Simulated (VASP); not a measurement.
# YIn (P4/mmm) in VASP: relaxation of shape and atoms at fixed volume with r2SCAN

Aim: the relaxation of shape and atoms at fixed volume of YIn with r2SCAN.

Program: VASP 6.6.1. These are calculated values, not measurements. Logs are shortened: lines on timing, memory, paths and dates and some standing lists are left out, and cuts for length are marked.

### Step 1. The cell of the first run

Symmetry: P4/mmm, No. 123, tetragonal system. The conventional cell has a = 3.415 Å, b = 3.415 Å, c = 4.244 Å, α = 90.00°, β = 90.00°, γ = 90.00°. Y (site symmetry 4/mmm) has 8 In at 3.21 Å and 6 Y at 3.42 to 4.24 Å within 4.3 Å. In (site symmetry 4/mmm) has 8 Y at 3.21 Å and 6 In at 3.42 to 4.24 Å within 4.3 Å.

### Step 2. Relaxation of shape and atoms at fixed volume, r2SCAN (24.75 Å³/atom)

Contents of POSCAR:

```
YIn
1.0
    3.4150515022      0.0000000000      0.0000000000
    0.0000000000      3.4150515022      0.0000000000
    0.0000000000      0.0000000000      4.2441644955
Y In
1 1
Direct
    0.0000000000      0.0000000000      0.0000000000
    0.5000000000      0.5000000000      0.5000000000
```

Contents of INCAR.step1:

```
SYSTEM = YIn
  ALGO = Normal
  EDIFF = 1E-4
  ENCUT = 600
  GGA = PE
  ISMEAR = 0
  LASPH = .True.
  LCHARG = .False.
  LREAL = .False.
  LWAVE = .True.
  NELM = 80
  PREC = Accurate
  SIGMA = 0.1
```

Contents of INCAR.step2:

```
SYSTEM = YIn
  ALGO = Normal
  EDIFF = 1E-6
  EDIFFG = -0.01
  ENCUT = 600
  IBRION = 2
  ISIF = 4
  ISMEAR = 0
  ISTART = 1
  LASPH = .True.
  LCHARG = .False.
  LMIXTAU = .True.
  LREAL = .False.
  LWAVE = .False.
  METAGGA = R2SCAN
  NELM = 80
  NSW = 50
  PREC = Accurate
  SIGMA = 0.1
```

Contents of KPOINTS:

```
k-points
0
Gamma
  12 12 10
  0 0 0
```

Potentials or basis: VASP PAW PBE potentials, release 64 (Y_sv, In_d).

Command:

```bash
$ cat potpaw_PBE.64/Y_sv/POTCAR potpaw_PBE.64/In_d/POTCAR > POTCAR
$ cp INCAR.step1 INCAR
$ mpirun -np 1 vasp_std > vasp.out
$ cp INCAR.step2 INCAR
$ mpirun -np 1 vasp_std > vasp.out
```

OUTCAR:

```text
SYSTEM = YIn
   EDIFF = 1E-6
   EDIFFG = -0.01
   ENCUT = 600
   IBRION = 2
   ISIF = 4
   ISMEAR = 0
   ISTART = 1
   LASPH = .True.
   LREAL = .False.
   METAGGA = R2SCAN
   NELM = 80
   NSW = 50
   PREC = Accurate

 ion  position               nearest neighbor table
   1  0.000  0.000  0.000-   2 3.21   2 3.21   2 3.21   2 3.21   2 3.21   2 3.21   2 3.21   2 3.21

   2  0.500  0.500  0.500-   1 3.21   1 3.21   1 3.21   1 3.21   1 3.21   1 3.21   1 3.21   1 3.21

  LATTYP: Found a simple tetragonal cell.
 ALAT       =     3.4150515022
 C/A-ratio  =     1.2427819881

  Lattice vectors:

 A1 = (   3.4150515022,   0.0000000000,   0.0000000000)
 A2 = (   0.0000000000,   3.4150515022,   0.0000000000)
 A3 = (   0.0000000000,   0.0000000000,   4.2441644955)

Analysis of symmetry for initial positions (statically):
=====================================================================
 Subroutine PRICEL returns:
 Original cell was already a primitive cell.

 Routine SETGRP: Setting up the symmetry group for a
 simple tetragonal supercell.

 Subroutine GETGRP returns: Found 16 space group operations
 (whereof 16 operations were pure point group operations)
 out of a pool of 16 trial point group operations.

The static configuration has the point symmetry D_4h.

Analysis of symmetry for dynamics (positions and initial velocities):
=====================================================================
 Subroutine PRICEL returns:
 Original cell was already a primitive cell.

 Routine SETGRP: Setting up the symmetry group for a
 simple tetragonal supercell.

 Subroutine GETGRP returns: Found 16 space group operations
 (whereof 16 operations were pure point group operations)
 out of a pool of 16 trial point group operations.

The dynamic configuration has the point symmetry D_4h.

 Subroutine INISYM returns: Found 16 space group operations
 (whereof 16 operations are pure point group operations),
 and found     1 'primitive' translations

----------------------------------------------------------------------------------------

                                     Primitive cell

  volume of cell :      49.4979

  direct lattice vectors                    reciprocal lattice vectors
     3.415051502  0.000000000  0.000000000     0.292821353  0.000000000  0.000000000
     0.000000000  3.415051502  0.000000000     0.000000000  0.292821353  0.000000000
     0.000000000  0.000000000  4.244164495     0.000000000  0.000000000  0.235617635

  length of vectors
     3.415051502  3.415051502  4.244164495     0.292821353  0.292821353  0.235617635

  position of ions in fractional coordinates (direct lattice)
     0.000000000  0.000000000  0.000000000
     0.500000000  0.500000000  0.500000000

  ion indices of the primitive-cell ions
   primitive index   ion index
                 1           1
                 2           2

----------------------------------------------------------------------------------------

 KPOINTS: k-points

Automatic generation of k-mesh.
 Grid dimensions read from file:
 generate k-points for:   12   12   10

 Generating k-lattice:

  Cartesian coordinates                     Fractional coordinates (reciprocal lattice)
     0.024401779  0.000000000  0.000000000     0.083333333  0.000000000  0.000000000
     0.000000000  0.024401779  0.000000000     0.000000000  0.083333333  0.000000000
     0.000000000  0.000000000  0.023561763     0.000000000  0.000000000  0.100000000

  Length of vectors
     0.024401779  0.024401779  0.023561763

  Shift w.r.t. Gamma in fractional coordinates (k-lattice)
     0.000000000  0.000000000  0.000000000

 Subroutine IBZKPT returns following result:
 ===========================================

 Found    168 irreducible k-points:

 Following reciprocal coordinates:
            Coordinates               Weight
  0.000000  0.000000  0.000000      1.000000
  0.083333  0.000000  0.000000      4.000000
  0.166667  0.000000  0.000000      4.000000
  0.250000  0.000000  0.000000      4.000000
  0.333333  0.000000  0.000000      4.000000
  0.416667  0.000000  0.000000      4.000000
[... 16 lines left out ...]
  0.333333  0.333333  0.000000      4.000000
  0.416667  0.333333  0.000000      8.000000
 [... further k-points ...]
   k-points           NKPTS =    168   k-points in BZ     NKDIM =    168   number of bands    NBANDS=     16
   number of dos      NEDOS =    301   number of ions     NIONS =      2
   total plane-waves  NPLWV =  28224
   dimension x,y,z NGX =    28 NGY =   28 NGZ =   36
   dimension x,y,z NGXF=    56 NGYF=   56 NGZF=   72
   ions per type =               1   1
   NGX,Y,Z   is equivalent  to a cutoff of  13.63, 13.63, 14.10 a.u.
   NGXF,Y,Z  is equivalent  to a cutoff of  27.26, 27.26, 28.20 a.u.
 SYSTEM =  YIn
   PREC   = accura    normal or accurate (medium, high low for compatibility)
   ISTART =      1    job   : 0-new  1-cont  2-samecut
   ICHARG =      0    charge: 1-file 2-atom 10-const
   ISPIN  =      1    spin polarized calculation?
   LNONCOLLINEAR =      F non collinear calculations
   LSORBIT =      F    spin-orbit coupling
   LASPH  =      T    aspherical Exc in radial PAW
   ENCUT  =  600.0 eV  44.10 Ry    6.64 a.u.   6.82  6.82  8.48*2*pi/ulx,y,z
   NELM   =     80;   NELMIN=  2; NELMDL=  0     # of ELM steps
   EDIFF  = 0.1E-05   stopping-criterion for ELM
   LREAL  =      F    real-space projection
   EDIFFG = -.1E-01   stopping-criterion for IOM
   NSW    =     50    number of steps for IOM
   IBRION =      2    ionic relax: 0-MD 1-quasi-New 2-CG
   NFREE  =      1    steps in history (QN), initial steepest desc. (CG)
   ISIF   =      4    stress and relaxation
   ISYM   =      2    0-nonsym 1-usesym 2-fastsym
   POTIM  = 0.5000    time-step for ionic-motion
   TEBEG  =    0.0;   TEEND  =   0.0 temperature during run
   PSTRESS=    0.0 pullay stress
   NELECT =      24.0000    total number of electrons
   NUPDOWN=      -1.0000    fix difference up-down
   EMIN   =  10.00;   EMAX   =-10.00  energy-range for DOS
   EFERMI =   0.00;   METHOD = LEGACY
   ISMEAR =     0;   SIGMA  =   0.10  broadening in eV -4-tet -1-fermi 0-gaus
   EFERMI_NEDOS =   21; number of points for ismear=-14 and -15
   IALGO  =     38    algorithm
   IMIX   =      4    mixing-type and parameters
     AMIX     =   0.40;   BMIX     =  1.00
     AMIX_MAG =   1.60;   BMIX_MAG =  1.00
  volume/ion in A,a.u.               =      24.75       167.01
  Fermi-wavevector in a.u.,A,eV,Ry     =   1.286124  2.430423 22.505617  1.654116
  Thomas-Fermi vector in A             =   2.418218
   LORBIT       =      0    0 simple, 1 ext, 2 COOP (PROOUT), +10 PAW based schemes
   METAGGA = R2SCAN    functional components
   LHFCALC =     F    Hartree Fock is set to
   AEXX    =    0.0000 exact exchange contribution
   IVDW    =     0    specifies the selected vdW correction
   LEPSILON=     F    determine dielectric tensor
   LRPA    =     F    only Hartree local field effects (RPA)
 conjugate gradient relaxation of ions
 non-spin polarized calculation
 Gauss-broadening in eV      SIGMA  =   0.10
  energy-cutoff  :      600.00
  volume of cell :       49.50
 maximum number of plane-waves:      1672
 NGX is ok and might be reduce to    28
   NGX = 13   NGY = 13   NGZ = 17

--------------------------------------- Ionic step        1  -------------------------------------------

 number of electron      23.9999997 magnetization

 Free energy of the ion-electron system (eV)
  ---------------------------------------------------
  ext. energy  EPLUGINS =         0.00000000
  ---------------------------------------------------
  free energy    TOTEN  =       -44.06420042 eV

  energy without entropy =      -44.05901733  energy(sigma->0) =      -44.06160888

------------------------ aborting loop because EDIFF is reached ----------------------------------------

  FORCE on cell =-STRESS in cart. coord.  units (eV):
  Direction    XX          YY          ZZ          XY          YZ          ZX
  --------------------------------------------------------------------------------------
  -------------------------------------------------------------------------------------
  Total        1.3480680      1.3480680      1.4359294      0.0000000     -0.0000000      0.0000000
  in kB       43.6350670     43.6350670     46.4790169      0.0000000     -0.0000000      0.0000000
  external PRESSURE =      44.5830503 kB  Pullay stress =       0.0000000 kB
[... 57 lines left out ...]
  energy  without entropy=      -44.0591585747  energy(sigma->0) =      -44.06173367

--------------------------------------- Ionic step        3  -------------------------------------------

 number of electron      23.9999998 magnetization

 Free energy of the ion-electron system (eV)
  ---------------------------------------------------
  ext. energy  EPLUGINS =         0.00000000
  ---------------------------------------------------
  free energy    TOTEN  =       -44.06445609 eV

  energy without entropy =      -44.05934445  energy(sigma->0) =      -44.06190027

 E-fermi :   6.5368     XC(G=0): -11.3681

 val. band max:        6.5283177682   @ k =   0.1667   0.0833   0.3000
 cond. band min:       6.5416372239   @ k =   0.2500   0.1667   0.0000
 fundamental gap:      0.0133194556
 Fermi energy:         6.5367941628

 k-point     1 :       0.0000    0.0000    0.0000
  band No.  band energies     occupation
      1     -37.7830      2.00000
      2     -17.1799      2.00000
      3     -16.9109      2.00000
      4     -16.9109      2.00000
      5      -8.4812      2.00000
      6      -8.3447      2.00000
[... 8 lines left out ...]
     15      10.4452      0.00000
     16      11.6210      0.00000
[... 420 lines left out ...]
  band No.  band energies     occupation
      1     -37.7092      2.00000
      2     -17.3433      2.00000
      3     -17.2397      2.00000
      4     -17.0762      2.00000
      5      -8.3869      2.00000
      6      -8.3366      2.00000
[... 8 lines left out ...]
     15       8.3421      0.00000
     16      11.3284      0.00000

 [... further k-points ...]

------------------------ aborting loop because EDIFF is reached ----------------------------------------

  FORCE on cell =-STRESS in cart. coord.  units (eV):
  Direction    XX          YY          ZZ          XY          YZ          ZX
  --------------------------------------------------------------------------------------
  -------------------------------------------------------------------------------------
  Total        1.3645155      1.3645155      1.3627522      0.0000000     -0.0000000      0.0000000
  in kB       44.1674492     44.1674492     44.1103753      0.0000000     -0.0000000      0.0000000
  external PRESSURE =      44.1484246 kB  Pullay stress =       0.0000000 kB
[... 17 lines left out ...]
  FREE ENERGIE OF THE ION-ELECTRON SYSTEM (eV)
  ---------------------------------------------------
  free  energy   TOTEN  =       -44.0644560937 eV

  energy  without entropy=      -44.0593444514  energy(sigma->0) =      -44.06190027

 reached required accuracy - stopping structural energy minimisation
```

Run time: 25 min. Hardware: 1 thread of Oxide Virtual Turin-like, shared host; peak memory 0.32 GiB.

Results:

```yaml
Free_energy: -44.0645 eV
Energy_gained_by_relaxing: 0.1 meV/atom
Ionic_steps: 3
Pressure_after_relaxing: 4.4 GPa
Band_gap_on_the_k_mesh: zero (bands 12 and 13 overlap by 2.21 eV)
```

Step by step:
```csv
step,energy change (eV),largest force (eV/Å),pressure (GPa),volume (Å³)
1,0.0000,0.0000,4.46,49.50
2,-0.0001,0.0000,4.44,49.50
3,-0.0003,0.0000,4.41,49.50
```

Final structure:
```
Y In
1.0
     3.40543    0.00000    0.00000
     0.00000    3.40543    0.00000
     0.00000    0.00000    4.26818
Y In
1 1
Direct
  0.00000 0.00000 0.00000
  0.50000 0.50000 0.50000
```

Levels at points of the mesh, in eV from the Fermi level:
| k point | band 8 | band 9 | band 10 | band 11 | band 12 | band 13 | band 14 | band 15 | band 16 |
| --- | --- | --- | --- | --- | --- | --- | --- | --- | --- |
| (0.00, 0.00, 0.00) | -14.76 | -14.72 | -8.76 | -0.70 | -0.23 | 0.69 | 3.91 | 3.91 | 5.08 |
| (0.50, 0.00, 0.00) | -14.75 | -14.66 | -5.49 | -4.24 | -1.06 | 0.36 | 2.08 | 4.12 | 5.60 |
| (0.50, 0.50, 0.00) | -14.72 | -14.55 | -4.47 | -1.14 | -1.14 | 0.69 | 1.42 | 1.42 | 4.16 |
| (0.00, 0.00, 0.50) | -14.75 | -14.71 | -7.09 | -4.66 | -0.12 | 1.95 | 1.95 | 2.81 | 5.05 |
| (0.50, 0.00, 0.50) | -14.77 | -14.63 | -5.79 | -2.33 | -1.26 | -0.42 | 2.90 | 3.66 | 3.89 |
| (0.50, 0.50, 0.50) | -14.65 | -14.55 | -2.76 | -2.66 | -2.66 | -1.91 | 4.18 | 4.28 | 4.74 |

Caveat: the PAW data sets were made with another functional, which shifts forces and pressure a little; spin-orbit coupling is left out, which moves the levels of the heavy elements.
